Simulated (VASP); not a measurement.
# MoRh (P-6m2) in VASP: further runs

Runs on MoRh. Level: PBEsol+D3(BJ). Tasks: single point.

All numbers are computed with VASP 6.6.1; they aren't measurements. Logs are shortened: lines on timing, memory, paths and dates and some standing lists are left out, and cuts for length are marked.

## Step 1: Starting point

Symmetry: P-6m2, No. 187, hexagonal system. The conventional cell has a = 2.795 Å, b = 2.795 Å, c = 4.437 Å, α = 90.00°, β = 90.00°, γ = 120.00°. Mo (site symmetry -6m2) has 6 Rh at 2.74 Å and 6 Mo at 2.80 Å as nearest neighbours. Rh (site symmetry -6m2) has 6 Mo at 2.74 Å and 6 Rh at 2.80 Å as nearest neighbours.

The cell comes from a database or a generator and needn't be the stable form of this composition.

## Step 2: Single point, PBEsol+D3(BJ)

INCAR reads:

```
SYSTEM = MoRh
PREC = Accurate
ENCUT = 520
EDIFF = 1E-6
ISMEAR = -1
SIGMA = 0.05
LREAL = .False.
LASPH = .True.
NELM = 60
ALGO = Normal
ISIF = 2
LWAVE = .False.
LCHARG = .False.
GGA = PS
IVDW = 12
NBANDS = 22
```

KPOINTS reads:

```
Automatic mesh
0
Gamma
  4 4 2
  0 0 0
```

POSCAR reads:

```
MoRh
1.0
    2.7954330000      0.0000000000      0.0000000000
   -1.3977160000      2.4209160000      0.0000000000
    0.0000000000      0.0000000000      4.4373670000
Mo Rh
1 1
Direct
    0.0000000000      0.0000000000      0.5000000000
    0.3333333333      0.6666666667      0.0000000000
```

Potentials or basis: VASP PAW PBE potentials, release 64 (Mo_sv, Rh_pv).

Launch:

```console
$ cat potpaw_PBE.64/Mo_sv/POTCAR potpaw_PBE.64/Rh_pv/POTCAR > POTCAR
$ mpirun -np 1 vasp_std > vasp.out
```

OUTCAR:

```text
SYSTEM = MoRh
   PREC = Accurate
   ENCUT = 520
   EDIFF = 1E-6
   ISMEAR = -1
   LREAL = .False.
   LASPH = .True.
   NELM = 60
   ISIF = 2
   GGA = PS
   IVDW = 12
 IVDW          = 12

 ion  position               nearest neighbor table
   1  0.000  0.000  0.500-   2 2.74   2 2.74   2 2.74   2 2.74   2 2.74   2 2.74
   2  0.333  0.667  0.000-   1 2.74   1 2.74   1 2.74   1 2.74   1 2.74   1 2.74

  LATTYP: Found a hexagonal cell.
 ALAT       =     2.7954330000
 C/A-ratio  =     1.5873630311

  Lattice vectors:

 A1 = (   2.7954330000,   0.0000000000,   0.0000000000)
 A2 = (  -1.3977160000,   2.4209160000,   0.0000000000)
 A3 = (   0.0000000000,   0.0000000000,   4.4373670000)

Analysis of symmetry for initial positions (statically):
=====================================================================
 Subroutine PRICEL returns:
 Original cell was already a primitive cell.

 Routine SETGRP: Setting up the symmetry group for a
 hexagonal supercell.

 Subroutine GETGRP returns: Found 12 space group operations
 (whereof 12 operations were pure point group operations)
 out of a pool of 24 trial point group operations.

The static configuration has the point symmetry D_3h.

Analysis of symmetry for dynamics (positions and initial velocities):
=====================================================================
 Subroutine PRICEL returns:
 Original cell was already a primitive cell.

 Routine SETGRP: Setting up the symmetry group for a
 hexagonal supercell.

 Subroutine GETGRP returns: Found 12 space group operations
 (whereof 12 operations were pure point group operations)
 out of a pool of 24 trial point group operations.

The dynamic configuration has the point symmetry D_3h.

 Subroutine INISYM returns: Found 12 space group operations
 (whereof 12 operations are pure point group operations),
 and found     1 'primitive' translations

----------------------------------------------------------------------------------------

                                     Primitive cell

  volume of cell :      30.0299

  direct lattice vectors                    reciprocal lattice vectors
     2.795433000  0.000000000  0.000000000     0.357726334  0.206533321  0.000000000
    -1.397716000  2.420916000  0.000000000     0.000000000  0.413066790  0.000000000
     0.000000000  0.000000000  4.437367000     0.000000000  0.000000000  0.225358867

  length of vectors
     2.795433000  2.795432756  4.437367000     0.413066754  0.413066790  0.225358867

  position of ions in fractional coordinates (direct lattice)
     0.000000000  0.000000000  0.500000000
     0.333333333  0.666666667  0.000000000

  ion indices of the primitive-cell ions
   primitive index   ion index
                 1           1
                 2           2

----------------------------------------------------------------------------------------

 KPOINTS: Automatic mesh

Automatic generation of k-mesh.
 Grid dimensions read from file:
 generate k-points for:    4    4    2

 Generating k-lattice:

  Cartesian coordinates                     Fractional coordinates (reciprocal lattice)
     0.089431584  0.051633330  0.000000000     0.250000000  0.000000000  0.000000000
     0.000000000  0.103266697  0.000000000     0.000000000  0.250000000  0.000000000
     0.000000000  0.000000000  0.112679434     0.000000000  0.000000000  0.500000000

  Length of vectors
     0.103266688  0.103266697  0.112679434

  Shift w.r.t. Gamma in fractional coordinates (k-lattice)
     0.000000000  0.000000000  0.000000000

 Subroutine IBZKPT returns following result:
 ===========================================

 Found      8 irreducible k-points:

 Following reciprocal coordinates:
            Coordinates               Weight
  0.000000  0.000000  0.000000      1.000000
  0.250000  0.000000  0.000000      6.000000
  0.500000  0.000000  0.000000      3.000000
  0.250000  0.250000  0.000000      6.000000
  0.000000  0.000000  0.500000      1.000000
  0.250000  0.000000  0.500000      6.000000
  0.500000  0.000000  0.500000      3.000000
  0.250000  0.250000  0.500000      6.000000
   k-points           NKPTS =      8   k-points in BZ     NKDIM =      8   number of bands    NBANDS=     22
   number of dos      NEDOS =    301   number of ions     NIONS =      2
   total plane-waves  NPLWV =  20736
   dimension x,y,z NGX =    24 NGY =   24 NGZ =   36
   dimension x,y,z NGXF=    48 NGYF=   48 NGZF=   72
   ions per type =               1   1
   NGX,Y,Z   is equivalent  to a cutoff of  14.27, 14.27, 13.49 a.u.
   NGXF,Y,Z  is equivalent  to a cutoff of  28.55, 28.55, 26.97 a.u.
 SYSTEM =  MoRh
   PREC   = accura    normal or accurate (medium, high low for compatibility)
   ISTART =      0    job   : 0-new  1-cont  2-samecut
   ICHARG =      2    charge: 1-file 2-atom 10-const
   ISPIN  =      1    spin polarized calculation?
   LNONCOLLINEAR =      F non collinear calculations
   LSORBIT =      F    spin-orbit coupling
   LASPH  =      T    aspherical Exc in radial PAW
   ENCUT  =  520.0 eV  38.22 Ry    6.18 a.u.   5.20  5.20  8.25*2*pi/ulx,y,z
   NELM   =     60;   NELMIN=  2; NELMDL= -5     # of ELM steps
   EDIFF  = 0.1E-05   stopping-criterion for ELM
   LREAL  =      F    real-space projection
   EDIFFG = 0.1E-04   stopping-criterion for IOM
   NSW    =      0    number of steps for IOM
   IBRION =     -1    ionic relax: 0-MD 1-quasi-New 2-CG
   NFREE  =      0    steps in history (QN), initial steepest desc. (CG)
   ISIF   =      2    stress and relaxation
   ISYM   =      2    0-nonsym 1-usesym 2-fastsym
   POTIM  = 0.5000    time-step for ionic-motion
   TEBEG  =    0.0;   TEEND  =   0.0 temperature during run
   PSTRESS=    0.0 pullay stress
   NELECT =      29.0000    total number of electrons
   NUPDOWN=      -1.0000    fix difference up-down
   EMIN   =  10.00;   EMAX   =-10.00  energy-range for DOS
   EFERMI =   0.00;   METHOD = LEGACY
   ISMEAR =    -1;   SIGMA  =   0.05  broadening in eV -4-tet -1-fermi 0-gaus
   EFERMI_NEDOS =   21; number of points for ismear=-14 and -15
   IALGO  =     38    algorithm
   IMIX   =      4    mixing-type and parameters
     AMIX     =   0.40;   BMIX     =  1.00
     AMIX_MAG =   1.60;   BMIX_MAG =  1.00
  volume/ion in A,a.u.               =      15.01       101.33
  Fermi-wavevector in a.u.,A,eV,Ry     =   1.618165  3.057888 35.626279  2.618458
  Thomas-Fermi vector in A             =   2.712472
   LORBIT       =      0    0 simple, 1 ext, 2 COOP (PROOUT), +10 PAW based schemes
   GGA     = PS    functional components
   LHFCALC =     F    Hartree Fock is set to
   AEXX    =    0.0000 exact exchange contribution
   IVDW    =    12    specifies the selected vdW correction
   LEPSILON=     F    determine dielectric tensor
   LRPA    =     F    only Hartree local field effects (RPA)
 non-spin polarized calculation
  energy-cutoff  :      520.00
  volume of cell :       30.03
 maximum number of plane-waves:       820
 NGX is ok and might be reduce to    24
   NGX = 11   NGY = 11   NGZ = 17

 number of electron      29.0000001 magnetization

 Free energy of the ion-electron system (eV)
  ---------------------------------------------------
  ext. energy  EPLUGINS =         0.00000000
  ---------------------------------------------------
  free energy    TOTEN  =       -20.27947611 eV

  energy without entropy =      -20.27042518  energy(sigma->0) =      -20.27495064

 E-fermi :  11.5466     XC(G=0): -13.7123

 val. band max:       11.2651821157   @ k =   0.0000   0.0000   0.0000
 cond. band min:      11.5999512433   @ k =   0.5000   0.0000   0.5000
 fundamental gap:      0.3347691275
 Fermi energy:        11.5466226368

 k-point     1 :       0.0000    0.0000    0.0000
  band No.  band energies     occupation
      1     -49.0963      2.00000
      2     -35.1250      2.00000
      3     -34.9016      2.00000
      4     -34.9016      2.00000
      5     -23.2900      2.00000
      6     -22.5400      2.00000
[... 14 lines left out ...]
     21      25.6367      0.00000
     22      28.2442      0.00000

 k-point     2 :       0.2500    0.0000    0.0000
  band No.  band energies     occupation
      1     -49.0113      2.00000
      2     -35.0939      2.00000
      3     -35.0914      2.00000
      4     -34.9481      2.00000
      5     -23.2202      2.00000
      6     -23.1105      2.00000
[... 14 lines left out ...]
     21      25.0192      0.00000
     22      27.5698      0.00000

 k-point     3 :       0.5000    0.0000    0.0000
  band No.  band energies     occupation
      1     -48.9249      2.00000
      2     -35.2773      2.00000
      3     -35.0627      2.00000
      4     -34.9941      2.00000
      5     -23.6495      2.00000
      6     -23.1491      2.00000
[... 14 lines left out ...]
     21      22.6771      0.00000
     22      23.9144      0.00000

 k-point     4 :       0.2500    0.2500    0.0000
  band No.  band energies     occupation
      1     -48.9250      2.00000
      2     -35.2074      2.00000
      3     -35.0660      2.00000
      4     -35.0628      2.00000
      5     -23.4443      2.00000
      6     -23.1489      2.00000
[... 14 lines left out ...]
     21      22.6490      0.00000
     22      23.5243      0.00000

 k-point     5 :       0.0000    0.0000    0.5000
  band No.  band energies     occupation
      1     -49.0982      2.00000
      2     -35.1087      2.00000
      3     -34.9014      2.00000
      4     -34.9014      2.00000
      5     -23.3348      2.00000
      6     -22.5409      2.00000
[... 14 lines left out ...]
     21      25.2355      0.00000
     22      28.7111      0.00000

 k-point     6 :       0.2500    0.0000    0.5000
  band No.  band energies     occupation
      1     -49.0122      2.00000
      2     -35.0936      2.00000
      3     -35.0867      2.00000
      4     -34.9477      2.00000
      5     -23.2385      2.00000
      6     -23.1040      2.00000
[... 14 lines left out ...]
     21      26.8453      0.00000
     22      27.0234      0.00000

 k-point     7 :       0.5000    0.0000    0.5000
  band No.  band energies     occupation
      1     -48.9246      2.00000
      2     -35.2816      2.00000
      3     -35.0647      2.00000
      4     -34.9936      2.00000
      5     -23.6370      2.00000
      6     -23.1417      2.00000
[... 14 lines left out ...]
     21      22.8289      0.00000
     22      27.2580      0.00000

 k-point     8 :       0.2500    0.2500    0.5000
  band No.  band energies     occupation
      1     -48.9248      2.00000
      2     -35.2106      2.00000
      3     -35.0666      2.00000
      4     -35.0645      2.00000
      5     -23.4355      2.00000
      6     -23.1420      2.00000
[... 14 lines left out ...]
     21      23.7531      0.00000
     22      24.2722      0.00000

------------------------ aborting loop because EDIFF is reached ----------------------------------------

 Edisp (eV)   -1.28432

 E8    (eV) :    -0.8808

  FORCE on cell =-STRESS in cart. coord.  units (eV):
  Direction    XX          YY          ZZ          XY          YZ          ZX
  --------------------------------------------------------------------------------------
  -------------------------------------------------------------------------------------
  Total      -4.02116    -4.02116    -3.71773    -0.00000    -0.00000     0.00000
  in kB    -214.53990  -214.53990  -198.35071    -0.00004    -0.00000     0.00000
  external pressure =     -209.14 kB  Pullay stress =        0.00 kB

 VOLUME and BASIS-vectors are now :
 -----------------------------------------------------------------------------
  energy-cutoff  :      520.00
  volume of cell :       30.03
      direct lattice vectors                 reciprocal lattice vectors
     2.795433000  0.000000000  0.000000000     0.357726334  0.206533321  0.000000000
    -1.397716000  2.420916000  0.000000000     0.000000000  0.413066790  0.000000000
     0.000000000  0.000000000  4.437367000     0.000000000  0.000000000  0.225358867

 POSITION                                       TOTAL-FORCE (eV/Angst)
 -----------------------------------------------------------------------------------
      0.00000      0.00000      2.21868         0.000000      0.000000      0.000000
      0.00000      1.61394      0.00000        -0.000000     -0.000000      0.000000
 -----------------------------------------------------------------------------------
    total drift:                                0.000001     -0.000000     -0.000000

  FREE ENERGIE OF THE ION-ELECTRON SYSTEM (eV)
  ---------------------------------------------------
  free  energy   TOTEN  =       -21.5637939845 eV

  energy  without entropy=      -21.5547430592  energy(sigma->0) =      -21.55926852
```

Wall time 17 s (1 thread of AMD EPYC, shared host); peak memory 0.13 GiB.

Results:

- Free energy: -21.5638 eV
- Pressure: -20.9 GPa
- Band gap on the k mesh: none (metal or under the smearing width)
- Dispersion energy per atom: -0.642 eV

Levels at points of the mesh, in eV from the Fermi level:
```
           k point  band 11  band 12  band 13  band 14  band 15  band 16  band 17  band 18  band 19  band 20
(0.00, 0.00, 0.00)    -2.68    -1.72    -1.42    -1.42    -0.28    -0.28     1.41     2.64     2.64    10.07
(0.50, 0.00, 0.00)    -2.58    -1.58    -1.38    -0.74     0.23     2.89     3.85     4.41     6.80    10.44
(0.00, 0.00, 0.50)    -2.84    -2.81    -1.85    -1.85    -1.43     0.64     0.64     2.57     2.57    13.62
(0.50, 0.00, 0.50)    -3.32    -1.69     0.05     0.15     1.14     1.73     2.91     4.23     4.43     9.41
```

Caveat: the k mesh is coarse (spacing up to 0.71 Å⁻¹), so the values aren't converged; three body term missing; so large a pressure means that the cell lies far from this level's equilibrium, or that cutoff or potentials fall short; the potentials were made for another functional, which shifts forces and pressure; pairwise dispersion overbinds metals, which lowers pressure and volume.

## Step 3: Single point, PBEsol+D3(BJ)

INCAR reads:

```
SYSTEM = MoRh
PREC = Accurate ; ENCUT = 520
EDIFF = 1E-6 ; ISMEAR = -1
SIGMA = 0.05 ; LREAL = .False.
LASPH = .True. ; NELM = 100
ALGO = Normal ; ISIF = 2
LWAVE = .False. ; LCHARG = .False.
GGA = PS ; IVDW = 12
NBANDS = 22
```

KPOINTS reads:

```
regular mesh
0
Gamma
  5 5 3
  0 0 0
```

POSCAR is that of step 2.

Potentials or basis: VASP PAW PBE potentials, release 64 (Mo_sv, Rh_pv).

Launch:

```console
$ cat potpaw_PBE.64/Mo_sv/POTCAR potpaw_PBE.64/Rh_pv/POTCAR > POTCAR
$ mpirun -np 1 vasp_std > vasp.out
```

Wall time 22 s (1 thread of AMD EPYC, shared host); peak memory 0.13 GiB.

Results (log left out):

| Property | Result |
| --- | --- |
| Free energy | -21.3235 eV |
| Pressure | -18.5 GPa |
| Band gap on the k mesh | none (metal or under the smearing width) |
| Dispersion energy per atom | -0.642 eV |

Stress tensor (GPa, compression positive):
```
-17.52   0.00   0.00
  0.00 -17.52   0.00
  0.00   0.00 -20.39
```

Levels at points of the mesh, in eV from the Fermi level:
```csv
k point,band 11,band 12,band 13,band 14,band 15,band 16,band 17,band 18
"(0.00, 0.00, 0.00)",-2.55,-1.87,-1.44,-1.44,-0.61,-0.61,1.26,2.40
```

Caveat: the k mesh is coarse (spacing up to 0.52 Å⁻¹), so the values aren't converged; three body term missing; so large a pressure means that the cell lies far from this level's equilibrium, or that cutoff or potentials fall short; the potentials were made for another functional, which shifts forces and pressure; pairwise dispersion overbinds metals, which lowers pressure and volume.

## Step 4: Single point, PBEsol+D3(BJ)

INCAR reads:

```
SYSTEM = MoRh
ALGO     = Normal         ! electronic algorithm
EDIFF    = 1E-7           ! SCF threshold, eV
ENCUT    = 520            ! plane-wave cutoff, eV
GGA      = PS             ! functional
ISIF     = 2              ! what is computed and relaxed
ISMEAR   = -1             ! smearing method
IVDW     = 12             ! dispersion correction
LASPH    = .TRUE.         ! aspherical terms in the spheres
LCHARG   = .FALSE.        ! write CHGCAR
LREAL    = .FALSE.        ! projectors in reciprocal space
LWAVE    = .FALSE.        ! write WAVECAR
NBANDS   = 22             ! bands
NELM     = 100            ! most SCF steps
PREC     = Accurate       ! precision mode
SIGMA    = 0.05           ! smearing width, eV
```

KPOINTS reads:

```
k-points
0
G
  6 6 3
  0 0 0
```

POSCAR is that of step 3.

Launch:

```console
$ cat potpaw_PBE.64/Mo_sv/POTCAR potpaw_PBE.64/Rh_pv/POTCAR > POTCAR
$ mpirun -np 1 vasp_std > vasp.out
```

Run time: 28 s. Hardware: 1 thread of AMD EPYC, shared host; peak memory 0.13 GiB.

The run converged. Its results:

* Free energy: -21.3422 eV
* Pressure: -18.3 GPa
* Band gap on the k mesh: none (metal or under the smearing width)
* Dispersion energy per atom: -0.642 eV

Stress tensor (GPa, compression positive):
```
-19.66   0.00   0.00
  0.00 -19.66   0.00
  0.00   0.00 -15.47
```

Levels at points of the mesh, in eV from the Fermi level:
| k point | band 11 | band 12 | band 13 | band 14 | band 15 | band 16 | band 17 | band 18 | band 19 | band 20 |
| --- | --- | --- | --- | --- | --- | --- | --- | --- | --- | --- |
| (0.00, 0.00, 0.00) | -2.55 | -1.85 | -1.43 | -1.43 | -0.58 | -0.58 | 1.29 | 2.40 | 2.40 | 9.96 |
| (0.50, 0.00, 0.00) | -2.63 | -1.66 | -1.53 | -0.84 | 0.37 | 2.69 | 3.80 | 4.09 | 6.66 | 10.32 |

Caveat: the k mesh is coarse (spacing up to 0.47 Å⁻¹), so the values aren't converged; three body term missing; so large a pressure means that the cell lies far from this level's equilibrium, or that cutoff or potentials fall short; the potentials were made for another functional, which shifts forces and pressure; pairwise dispersion overbinds metals, which lowers pressure and volume.

## Step 5: The runs side by side

| k mesh | gap on the mesh (eV) | pressure (GPa) |
| --- | --- | --- |
| 4 × 4 × 2 | none | -20.9 |
| 5 × 5 × 3 | none | -18.5 |
| 6 × 6 × 3 | none | -18.3 |

Alike in all rows: task single point; level PBEsol+D3(BJ); potentials or basis VASP PAW PBE potentials, release 64 (Mo_sv, Rh_pv); no spin polarisation; cell as given; cutoff (eV) 520; smearing fermi-dirac 0.05 eV; the mesh is coarse, so values aren't converged.

Caveats: all runs use coarse meshes; three body term missing; so large a pressure means that the cell lies far from this level's equilibrium, or that cutoff or potentials fall short; the potentials were made for another functional, which shifts forces and pressure; pairwise dispersion overbinds metals, which lowers pressure and volume.

Absolute energies hang on the potentials; compare differences alone.
